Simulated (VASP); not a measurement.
# A VASP study of Sc2GeO (PBE + D3): structure first, properties next

Wanted: the relaxed cell of Sc2GeO and its properties. The steps: rough relaxation of the start cell, relaxing cell and atoms (PBE + D3), second relaxation, density, ELF and potential (PBE + D3), band structure (PBE + D3), total and projected DOS (PBE + D3) and bands along the symmetry lines (HSE06). The cell is invented: it takes the structure of a Materials Project entry for Sc2CO (space group 166 there), with some of its atoms replaced by other elements, volume scaled by an estimate. It may not be a known or stable phase.

Main program and level: VASP 6.6.1; PBE with D3; plane waves and PAW (Ge_d, Sc_sv, O), in the first sound run; inputs show where later runs differ.

Report form: the programs' logs are mostly left out.

## 1. Starting point

Before any relaxation, the start is as follows. Symmetry: R-3m, No. 166, trigonal system. The conventional cell has a = 3.424 Å, b = 3.424 Å, c = 16.759 Å, α = 90.00°, β = 90.00°, γ = 120.00°. Nearest to Ge lie 6 Sc at 2.39 Å. Nearest to Sc lie 3 Ge at 2.39 Å and 3 O at 2.46 Å. Nearest to O lie 6 Sc at 2.46 Å. It derives from Sc2CO. it takes the structure of a Materials Project entry for Sc2CO (space group 166 there), with some of its atoms replaced by other elements, volume scaled by an estimate. Farther neighbours and most contacts between anions are not listed.

## 2. Rough relaxation of the start cell

The start is only an estimate, so a cheap relaxation brings it near a minimum before any careful run. PBE, the usual starting point, adds the gradient of the density. A dispersion term adds the long-range attraction that semilocal functionals lack. D3 makes the C6 coefficients depend on coordination; zero damping switches the term off at short range.

INCAR reads:

```
SYSTEM = Sc2GeO
PREC = Normal
ENCUT = 520
EDIFF = 1E-05
NELM = 60
ISMEAR = 0
SIGMA = 0.05
LREAL = .FALSE.
ALGO = Fast
GGA = PE
IVDW = 11
NBANDS = 27
LORBIT = 11
LWAVE = .FALSE.
LCHARG = .FALSE.
KPAR = 2
IBRION = 2
NSW = 40
ISIF = 3
EDIFFG = -0.04
```

POSCAR reads:

```
Sc2GeO
1.0
    1.7122140000      0.9885470000      5.5863950000
   -1.7122140000      0.9885470000      5.5863950000
    0.0000000000     -1.9770940000      5.5863950000
Ge Sc O
1 2 1
Direct
    0.5000000000      0.5000000000      0.5000000000
    0.2464140400      0.2464140400      0.2464140400
    0.7535859600      0.7535859600      0.7535859600
    0.0000000000      0.0000000000      0.0000000000
```

KPOINTS reads:

```
Automatic mesh
0
Gamma
6 6 6
0 0 0
```

The projector-augmented-wave data sets are Ge_d, Sc_sv and O (PBE family, release 64).

On the command line:

```console
$ mpirun -np 2 vasp_std
```

Run time: 17 min. Hardware: 2 MPI ranks of AMD EPYC 7R43, shared host; peak memory 0.46 GiB.

The run was stopped at its time limit, by a STOPCAR file.

By then 10 ionic steps had been finished.

The next step goes on from the cell that it reached.

## 3. Relaxing cell and atoms (PBE + D3)

Properties are meant for the cell that this level of theory prefers, so cell and atoms are relaxed first (ISIF = 3) until forces and stress are small; EDIFFG sets the threshold.

INCAR reads:

```
SYSTEM = Sc2GeO
PREC = Accurate
ENCUT = 520
EDIFF = 1E-06
NELM = 100
ISMEAR = 0
SIGMA = 0.05
LREAL = .FALSE.
ALGO = Normal
GGA = PE
IVDW = 11
NBANDS = 27
LORBIT = 11
LWAVE = .FALSE.
LCHARG = .FALSE.
KPAR = 2
IBRION = 2
NSW = 60
ISIF = 3
EDIFFG = -0.01
```

POSCAR reads:

```
Sc2GeO
1.0
    1.6235919585      0.9373810805      6.6562592193
   -1.6235919585      0.9373810805      6.6562592193
    0.0000000000     -1.8747621611      6.6562592193
Ge Sc O
1 2 1
Direct
    0.5000000000      0.5000000000      0.5000000000
    0.2746921925      0.2746921925      0.2746921925
    0.7253078075      0.7253078075      0.7253078075
    0.0000000000      0.0000000000      0.0000000000
```

KPOINTS reads:

```
Automatic mesh
0
Gamma
8 8 8
0 0 0
```

On the command line:

```console
$ mpirun -np 2 vasp_std
```

Elapsed: 23 min, on 2 MPI ranks; peak memory 0.87 GiB.

The run keeps the 12 symmetry operations of its start, so it cannot find a distortion of lower symmetry.

The steps of the relaxation:

```tsv
step	energy less that of the first step (eV)	largest force (eV/Å)	pressure (GPa)	volume (Å³)
1	0.0000	0.8183	-1.60	60.78
2	-0.0557	0.4445	0.53	59.45
3	-0.0649	0.2446	1.67	58.79
4	-0.0653	0.2049	1.88	58.64
5	-0.0707	0.0998	-1.21	59.90
6	-0.0732	0.0072	-0.11	59.44
7	-0.0732	0.0108	0.01	59.43
8	-0.0732	0.0094	-0.01	59.41
```

```tsv
conventional cell, symmetrised	before	after	change
a (Å)	3.247	3.223	-0.8 %
b (Å)	3.247	3.223	-0.8 %
c (Å)	19.969	19.816	-0.8 %
volume (Å³/atom)	15.20	14.85	-2.3 %
```

The atoms that moved most (Å, as changes of fractional coordinates times the final cell):

```tsv
atom	dx	dy	dz	length
Sc2	0.000	0.000	-0.078	0.078
Sc3	0.000	0.000	0.078	0.078
```

The relaxed structure:

```
Ge Sc O
1.0
     1.61137    0.93033    6.60542
    -1.61137    0.93033    6.60542
     0.00000   -1.86065    6.60542
Ge Sc O
1 2 1
Direct
  0.50000 0.50000 0.50000
  0.27074 0.27074 0.27074
  0.72926 0.72926 0.72926
  0.00000 0.00000 0.00000
```

This step gave:

```
electrons                       : 42
bands                           : 27
irreducible k-points            : 65
symmetry operations             : 12
free energy (TOTEN)             : -30.07 eV
energy at zero smearing         : -30.07 eV
Fermi energy                    : 7.121 eV
pressure                        : -0.01146 GPa
metallic                        : yes
SCF cycles over all ionic steps : 60
```

It ends with a largest force of 0.009 eV/Å and a pressure of -0.01 GPa.

## 4. Second relaxation

The basis stayed that of the start cell while the cell moved. A rerun from the cell reached resets it; the error of the finite cutoff stays.

INCAR is that of step 3.

POSCAR reads:

```
Sc2GeO
1.0
    1.6113715862      0.9303256492      6.6054151945
   -1.6113715862      0.9303256492      6.6054151945
    0.0000000000     -1.8606512985      6.6054151945
Ge Sc O
1 2 1
Direct
    0.5000000000      0.5000000000      0.5000000000
    0.2707362838      0.2707362838      0.2707362838
    0.7292637162      0.7292637162      0.7292637162
    0.0000000000      0.0000000000      0.0000000000
```

KPOINTS is that of step 3.

On the command line:

```console
$ mpirun -np 2 vasp_std
```

Elapsed: 6.2 min, on 2 MPI ranks; peak memory 0.86 GiB.

Little changed from the start: no atom moved by 0.005 Å and no cell edge by 0.1 %.

This step gave:

- Fermi energy: 7.128 eV
- pressure: 0.06319 GPa
- SCF cycles over all ionic steps: 21

It ends with a largest force of 0.006 eV/Å and a pressure of 0.06 GPa. The volume moved by only 0.06 %, so the volume is settled.

## 5. Density, ELF and potential (PBE + D3)

The relaxed cell gets a fresh self-consistent run, on a basis set for its own volume, to fix the density and to check the remaining stress.

Edit INCAR of step 4 so:

```diff
@@ -14,7 +14,5 @@
 LWAVE = .FALSE.
-LCHARG = .FALSE.
-KPAR = 2
-IBRION = 2
-NSW = 60
-ISIF = 3
-EDIFFG = -0.01
+LCHARG = .TRUE.
+ISIF = 2
+LELF = .TRUE.
+LVHAR = .TRUE.
```

POSCAR reads:

```
Sc2GeO
1.0
    1.6107926283      0.9299913879      6.6062620580
   -1.6107926283      0.9299913879      6.6062620580
    0.0000000000     -1.8599827759      6.6062620580
Ge Sc O
1 2 1
Direct
    0.5000000000      0.5000000000      0.5000000000
    0.2707130117      0.2707130117      0.2707130117
    0.7292869883      0.7292869883      0.7292869883
    0.0000000000      0.0000000000      0.0000000000
```

KPOINTS is that of step 4.

On the command line:

```console
$ mpirun -np 2 vasp_std
```

Wall time 4.2 min (2 MPI ranks); peak memory 0.59 GiB; 8.4 min of CPU time.

Numbers from this step:

```yaml
scf_cycles: 14
bands: 28
pressure: 0.01472 GPa
```

Valence electrons inside each PAW sphere by angular momentum. Sphere charges, by row:

```tsv
atom	s (e)	p (e)	d (e)	tot (e)
Ge1	1.172	1.223	10	12.4
Sc2	2.184	6.169	1.237	9.589
Sc3	2.184	6.169	1.237	9.589
O4	1.556	3.464	0	5.02
```

Valence density in the ac plane of the cell as run, not the conventional one, at fractional y = 0.000, with atoms of O within 0.2 Å of it. It is the smooth field of the valence electrons, not physical close to the nuclei.

Ten steps, logarithmic in the rise over the least value, from '_' (0.1 e/Å³) to '@' (6.9 e/Å³), each cell a mean:
```
@@@@##==..______........________..==##
##@@@@**==................________..==
==**%%##++--::::::..........________..
..--++****==::------::........________
__..::======--::==++==::........______
____..::------::--++++++--..........__
____..::--::::....--++**++--..........
......::--==::......--++**==::........
......::--++++--..__..--++++==::......
........::==**++--..__..--====--......
..........::++**++--......::----::..__
__..........::++**++--::::::::::::..__
______........::==++==--::--==--::..__
________........::--==--::--++++==--..
..________..........::--::::++**##**--
==..________................--**%%%%##
##==..________........______..==##@@@@
@@%%==..______..........______..==##@@
```
Columns run along a (6.9 Å), rows up along c (6.9 Å). Atoms in or near the plane, at fractional coordinates: O at (0.00, 0.00).

Electrostatic potential energy in the ac plane of the cell as run, not the conventional one, at fractional y = 0.000, with atoms of O within 0.2 Å of it. With pseudopotentials it is smooth inside the atoms' cores, unlike the true potential.

Ten even steps from '_' (-46 eV) to '@' (2 eV), each cell a mean:
```
____==%%@@@@@@@@@@@@@@@@@@@@@@@@@@@@==
==____++@@%%%%%%@@@@@@@@@@@@@@@@@@@@@@
@@**::--%%%%%%%%%%%%@@@@@@@@@@@@@@@@@@
@@@@%%##%%%%%%######%%@@@@@@@@@@@@@@@@
@@@@%%%%%%@@@@%%****##%%@@@@@@@@@@@@@@
@@@@%%%%%%@@@@%%##**++**%%@@@@@@@@@@@@
@@@@%%####%%@@@@%%##**++**%%@@@@@@@@@@
@@@@%%########%%@@%%##**++**%%@@@@@@@@
@@@@@@%%##****##%%%%%%##******%%@@@@@@
@@@@@@@@%%**++**##%%@@%%##****##%%@@@@
@@@@@@@@@@%%**++++##%%@@%%%%####%%@@@@
@@@@@@@@@@@@%%**++**##%%@@@@%%%%%%%%@@
@@@@@@@@@@@@@@%%******##%%@@@@%%%%%%@@
@@@@@@@@@@@@@@@@%%##**##%%@@%%%%%%@@@@
@@@@@@@@@@@@@@@@@@%%%%##%%%%%%**==##@@
@@@@@@@@@@@@@@@@@@@@@@%%%%%%@@##..__++
==%%@@@@@@@@@@@@@@@@@@@@@@%%@@@@++____
__--%%@@@@@@@@@@@@@@@@@@@@@@@@@@@@==__
```
Columns run along a (6.9 Å; values clipped at the 3rd and 97th percentile), rows up along c (6.9 Å). Atoms in or near the plane, at fractional coordinates: O at (0.00, 0.00).

ELF in the ac plane of the cell as run, not the conventional one, at fractional y = 0.000, with atoms of O within 0.2 Å of it. It is the smooth field of the valence electrons, not physical close to the nuclei.

Values, 10 rows by 16 columns, each cell a mean:
```
0.64 0.66 0.77 0.43 0.10 0.08 0.15 0.26 0.33 0.34 0.32 0.26 0.18 0.15 0.38 0.70
0.47 0.73 0.81 0.79 0.42 0.09 0.13 0.14 0.18 0.31 0.37 0.35 0.32 0.26 0.17 0.19
0.09 0.13 0.35 0.58 0.65 0.31 0.14 0.34 0.34 0.19 0.23 0.36 0.38 0.34 0.29 0.19
0.20 0.09 0.09 0.13 0.18 0.25 0.15 0.14 0.42 0.53 0.33 0.18 0.29 0.37 0.35 0.31
0.33 0.26 0.13 0.20 0.37 0.28 0.13 0.08 0.09 0.28 0.50 0.42 0.18 0.20 0.32 0.34
0.33 0.35 0.32 0.19 0.22 0.48 0.51 0.26 0.08 0.09 0.13 0.24 0.27 0.14 0.14 0.27
0.23 0.32 0.36 0.37 0.28 0.18 0.35 0.51 0.35 0.12 0.25 0.35 0.23 0.12 0.07 0.10
0.12 0.21 0.30 0.35 0.38 0.35 0.22 0.18 0.30 0.24 0.12 0.48 0.74 0.65 0.41 0.16
0.47 0.20 0.18 0.26 0.32 0.35 0.36 0.30 0.17 0.11 0.09 0.13 0.56 0.81 0.77 0.73
0.64 0.69 0.33 0.13 0.17 0.26 0.32 0.34 0.33 0.26 0.16 0.09 0.15 0.53 0.76 0.57
```
Columns run along a (6.9 Å), rows up along c (6.9 Å). Atoms in or near the plane, at fractional coordinates: O at (0.00, 0.00).

In this run the pressure is 0.01 GPa, small enough to go on.

## 6. Band structure (PBE + D3)

Levels along the symmetry lines show where the bands peak and cross; KPOINTS_OPT computes them in the converged potential.

INCAR reads:

```
SYSTEM = Sc2GeO
PREC = Accurate
ENCUT = 520
EDIFF = 1E-06
NELM = 100
ISMEAR = 0
SIGMA = 0.05
LREAL = .FALSE.
ALGO = Normal
GGA = PE
IVDW = 11
NBANDS = 35
LORBIT = 11
LWAVE = .FALSE.
LCHARG = .FALSE.
KPAR = 2
```

POSCAR is that of step 5.

KPOINTS is that of step 5.

KPOINTS_OPT reads:

```
Line mode
16
Line-mode
Reciprocal
  0.00000000   0.00000000   0.00000000 GAMMA
  0.50000000   0.00000000   0.00000000 L

  0.50000000   0.00000000   0.00000000 L
  0.50000000   0.17987826  -0.17987826 B1

  0.82012174   0.50000000   0.17987826 B
  0.50000000   0.50000000   0.50000000 Z

  0.50000000   0.50000000   0.50000000 Z
  0.00000000   0.00000000   0.00000000 GAMMA

  0.00000000   0.00000000   0.00000000 GAMMA
  0.33993913   0.00000000  -0.33993913 X

  0.66006087   0.33993913   0.00000000 Q
  0.50000000   0.50000000   0.00000000 F

  0.50000000   0.50000000   0.00000000 F
  0.66006087   0.66006087   0.17987826 P1

  0.66006087   0.66006087   0.17987826 P1
  0.50000000   0.50000000   0.50000000 Z

  0.50000000   0.00000000   0.00000000 L
  0.82012174   0.33993913   0.33993913 P
```

On the command line:

```console
$ mpirun -np 2 vasp_std
```

It took 10 min on 2 MPI ranks; peak memory 0.83 GiB; 21 min of CPU time.

Spin-orbit coupling is off here; it would split degenerate levels.

This step gave:

* SCF cycles: 13
* bands: 35
* pressure: 0.01576 GPa

The electronic bands at the labelled points (eV, zero at the Fermi level; # counts the bands kept):

```tsv
point	#4	#5	#6	#7	#8	#9	#10	#11
Γ	-6.14	-2.91	-0.55	0.84	0.84	1.14	1.69	1.88
0.47 of the way	-6.18	-2.98	-0.96	-0.50	0.74	0.92	1.16	2.06
L	-6.26	-4.69	-2.53	-1.06	0.56	0.73	1.66	2.50
0.47 of the way	-6.36	-4.33	-2.41	-1.29	-0.48	1.01	1.83	2.04
B1	-6.33	-3.43	-3.18	-2.33	0.44	0.84	1.47	1.58
jump to B	-6.33	-3.43	-3.18	-2.33	0.44	0.84	1.47	1.58
0.53 of the way	-6.22	-3.09	-1.55	-0.31	0.50	1.30	1.43	1.51
Z	-6.14	-4.30	0.55	0.69	0.78	0.78	1.57	1.57
0.47 of the way	-6.14	-3.74	0.11	0.81	0.81	0.92	1.63	1.63
Γ	-6.14	-2.91	-0.55	0.84	0.84	1.14	1.69	1.88
0.47 of the way	-6.29	-2.96	-1.37	-0.54	0.35	0.54	1.30	2.29
X	-6.33	-3.35	-3.28	-2.32	0.44	0.97	1.15	1.77
jump to Q	-6.33	-3.35	-3.28	-2.32	0.44	0.97	1.15	1.77
0.47 of the way	-6.39	-4.13	-2.30	-1.91	0.12	1.17	1.40	2.14
F	-6.27	-4.43	-2.21	-1.65	0.89	1.37	1.48	2.48
0.47 of the way	-6.27	-4.44	-2.23	-1.63	0.89	1.29	1.54	2.47
P1	-6.26	-4.46	-2.28	-1.53	0.88	1.14	1.63	2.43
0.53 of the way	-6.18	-3.27	-1.31	-0.23	1.21	1.28	1.49	1.50
Z	-6.14	-4.30	0.55	0.69	0.78	0.78	1.57	1.57
jump to L	-6.26	-4.69	-2.53	-1.06	0.56	0.73	1.66	2.50
0.53 of the way	-6.26	-4.60	-2.44	-1.24	0.77	0.78	1.67	2.47
P	-6.26	-4.46	-2.28	-1.53	0.88	1.14	1.63	2.43
```

Of the projections kept (Ge, Sc, O), the largest for each band there; the rest of the weight can lie on other orbitals:

```tsv
point	#4	#5	#6	#7	#8	#9	#10	#11
Γ	O 0.80	Ge 0.45	Sc 0.88	Sc 0.99	Sc 0.99	Sc 0.81	Sc 0.86	Sc 0.98
L	O 0.79	Ge 0.70	Sc 0.60	Sc 0.92	Sc 0.73	Sc 0.62	Sc 0.90	Sc 0.92
B1	O 0.79	Ge 0.63	Ge 0.58	Sc 0.59	Sc 0.87	Sc 0.89	Sc 0.82	Sc 0.91
B	O 0.79	Ge 0.63	Ge 0.58	Sc 0.59	Sc 0.87	Sc 0.89	Sc 0.82	Sc 0.91
Z	O 0.80	Sc 0.47	Sc 0.66	Sc 0.98	Sc 0.96	Sc 0.96	Sc 0.93	Sc 0.93
Γ	O 0.80	Ge 0.45	Sc 0.88	Sc 0.99	Sc 0.99	Sc 0.81	Sc 0.86	Sc 0.98
```

There is no gap at this level.

## 7. Total and projected DOS (PBE + D3)

Here the states are counted by energy and projected on the atoms. The mesh is finer than in the run before.

Edit INCAR of step 6 so:

```diff
@@ -5,3 +5,3 @@
 NELM = 100
-ISMEAR = 0
+ISMEAR = -5
 SIGMA = 0.05
@@ -16 +16,2 @@
 KPAR = 2
+NEDOS = 2001
```

POSCAR is that of step 6.

KPOINTS reads:

```
Automatic mesh
0
Gamma
12 12 12
0 0 0
```

On the command line:

```console
$ mpirun -np 2 vasp_std
```

It took 13 min on 2 MPI ranks; peak memory 1.2 GiB.

On this mesh force components of up to 0.08 eV/Å appear, so the relaxed positions are not converged with the sampling. With tetrahedra the forces and stress of a metal are not exact derivatives of the energy.

This step gave:

```yaml
irreducible_k_points: 189
fermi_energy: 7.133 eV
pressure: -0.02310 GPa
dos_at_the_fermi_level: 2.832 states/eV/cell
```

The density of states has structure finer than the step of the table below, so its rows give means over 0.5 eV, whole bins alone (the curve runs from -12.0 to 1.99 eV). Peaks (eV: height): total -6.63: 6.87, -6.43: 11.1, -6.36: 13.6, 1.45: 9.47; Sc d -6.36: 1.41, -2.54: 1.02, 0.87: 3.03, 1.45: 6.22; Ge p -3.05: 0.743, -2.54: 1.12, -2.31: 0.814, 0.81: 0.400; O p -7.14: 2.94, -6.43: 6.32, -6.36: 7.89; Ge s -8.02: 0.841, -7.68: 0.434.

States under -12.0 eV and over 2.0 eV are left out. Density of states against energy, zero at the Fermi level; means over each step; values in states/eV/cell:

```tsv
energy (eV)	total	Sc d	Ge p	O p	Ge s
-11.5	0	0	0	0	0
-11.0	0.143	4.8e-4	4.0e-4	8.5e-4	0.0708
-10.5	0.456	0.00390	0.00432	0.00295	0.224
-10.0	0.471	0.00748	0.00849	0.00416	0.230
-9.5	0.498	0.0118	0.0116	0.00627	0.244
-9.0	0.543	0.0174	0.0136	0.00997	0.269
-8.5	0.654	0.0269	0.0137	0.0174	0.333
-8.0	0.894	0.0451	0.0105	0.0274	0.482
-7.5	1.19	0.0823	0.00736	0.407	0.210
-7.0	3.22	0.247	0.0183	1.57	0.0645
-6.5	6.77	0.699	0.0109	3.85	0.0535
-6.0	1.72	0.226	0.00117	1.05	0.00161
-5.5	0	0	0	0	0
-5.0	0	0	0	0	0
-4.5	0.310	0.0243	0.0930	0.00657	0.00426
-4.0	0.849	0.0758	0.242	0.0203	0.0172
-3.5	1.19	0.123	0.315	0.0406	0.0276
-3.0	1.73	0.231	0.435	0.0893	0.0226
-2.5	2.57	0.568	0.641	0.0391	0.0255
-2.0	0.807	0.221	0.180	0.0101	0.0179
-1.5	1.24	0.541	0.161	0.0118	0.0131
-1.0	1.39	0.724	0.131	0.0182	0.00862
-0.5	1.10	0.608	0.0744	0.0238	0.00567
0.0	2.14	1.16	0.181	0.0761	0.0229
0.5	2.28	1.30	0.216	0.0664	0.0184
1.0	4.12	2.45	0.288	0.156	0.0197
1.5	5.08	3.32	0.131	0.183	0.0450
```

Force by atom:

```tsv
atom	x (eV/Å)	y (eV/Å)	z (eV/Å)	size
Ge1	0.0000	0.0000	0.0000	0.0000
Sc2	0.0000	0.0000	0.0831	0.0831
Sc3	0.0000	0.0000	-0.0831	0.0831
O4	0.0000	0.0000	0.0000	0.0000
```

The finer mesh and the other smearing move the Fermi level by +0.01 eV from the 8×8×8 run, a small shift, which tests the Fermi level alone. Of the states within 0.3 eV of the Fermi level, the largest shares in the PAW spheres are Sc d 55 % and Ge p 8 %. The rest lies in smaller channels or between the spheres.

## 8. Starting orbitals for the hybrid

This step: PBE; plane waves and PAW (Ge_d, Sc_sv, O); invented cell (VASP 6.6.1).

A hybrid converges badly from random orbitals, so a cheap semilocal run writes a WAVECAR on the same mesh first.

INCAR reads:

```
SYSTEM = Sc2GeO
PREC = Accurate
ENCUT = 520
EDIFF = 1E-05
NELM = 100
ISMEAR = 0
SIGMA = 0.05
LREAL = .FALSE.
ALGO = Normal
GGA = PE
NBANDS = 27
LORBIT = 11
LWAVE = .TRUE.
LCHARG = .FALSE.
KPAR = 2
```

POSCAR is that of step 7.

KPOINTS reads:

```
Automatic mesh
0
Gamma
5 5 5
0 0 0
```

On the command line:

```console
$ mpirun -np 2 vasp_std
```

Run time: 77 s. Hardware: 2 MPI ranks; peak memory 0.71 GiB.

The k-mesh is coarse for a metal. At this level the cell is under a pressure of 4.2 GPa, so at these settings it is away from equilibrium.

Numbers from this step:

| Property | Result |
| --- | --- |
| SCF cycles | 12 |
| bands | 27 |
| irreducible k-points | 19 |
| free energy (TOTEN) | -28.91 eV |
| energy at zero smearing | -28.90 eV |
| Fermi energy | 7.087 eV |
| pressure | 4.211 GPa |

## 9. Bands along the symmetry lines (HSE06)

This step: HSE06; plane waves and PAW (Ge_d, Sc_sv, O); invented cell (VASP 6.6.1).

HSE06 mixes in a quarter of exact exchange at short range, at far higher cost; in semiconductors this cures much of the gap error, while metals seldom gain.

INCAR reads:

```
SYSTEM = Sc2GeO
PREC = Accurate
ENCUT = 520
EDIFF = 1E-06
NELM = 100
ISMEAR = 0
SIGMA = 0.05
LREAL = .FALSE.
ALGO = Normal
LHFCALC = .TRUE.
AEXX = 0.25
GGA = PE
HFSCREEN = 0.2
LASPH = .TRUE.
NBANDS = 27
PRECFOCK = Fast
LORBIT = 11
LWAVE = .FALSE.
LCHARG = .FALSE.
KPAR = 2
```

POSCAR is that of step 8.

KPOINTS is that of step 8.

Edit KPOINTS_OPT of step 6 so:

```diff
@@ -1,3 +1,3 @@
 Line mode
-16
+6
 Line-mode
```

The run starts from files that an earlier step left in the folder.

On the command line:

```console
$ mpirun -np 2 vasp_std
```

It took 10 min on 2 MPI ranks.

The run was cut off at its time limit.

More ranks or a longer limit would be the way on.

## 10. Outcome

| Property | Result |
| --- | --- |
| relaxed volume | 14.84 Å³/atom |
| relaxed conventional cell a, b, c | 3.222, 3.222, 19.819 Å; angles 90.0, 90.0, 120.0° |
| space group after relaxing, within 0.02 Å | R-3m (No. 166) |
| band gap | none, a metal |
| DOS at the Fermi level | 2.83 states/eV/cell |

What this shows: With PBE + D3, Sc2GeO relaxes to 14.84 Å³/atom in space group R-3m (held by the symmetry of the run) and comes out as a metal. Not obtained: bands along the symmetry lines (HSE06), because the run hit its time limit. Band structure (PBE + D3): Of the bands kept, 3 cross the Fermi level on this path. Spin-orbit coupling is left out; it would split some degenerate bands. No search among competing phases was made. All values are for a static lattice at zero temperature.

[Lines on the potential files, build, host, timing and source positions are cut from VASP's logs without a mark.]

[Logs are printed without paths, hosts, clocks, repeated set-up lines and the standing remarks that a program may print on its own settings, such as how far it seeks lower states.]

[Hosts, paths, dates, database ids (printed as entryN), source tags and the programs' standing remarks are cut or masked in the printed files.]

[A measured line is paired with the nearest computed mode of its activity, which favours agreement.]

[In band tables of VASP the shares of atoms and orbitals are scaled to a sum of 1 inside the atoms' spheres.]
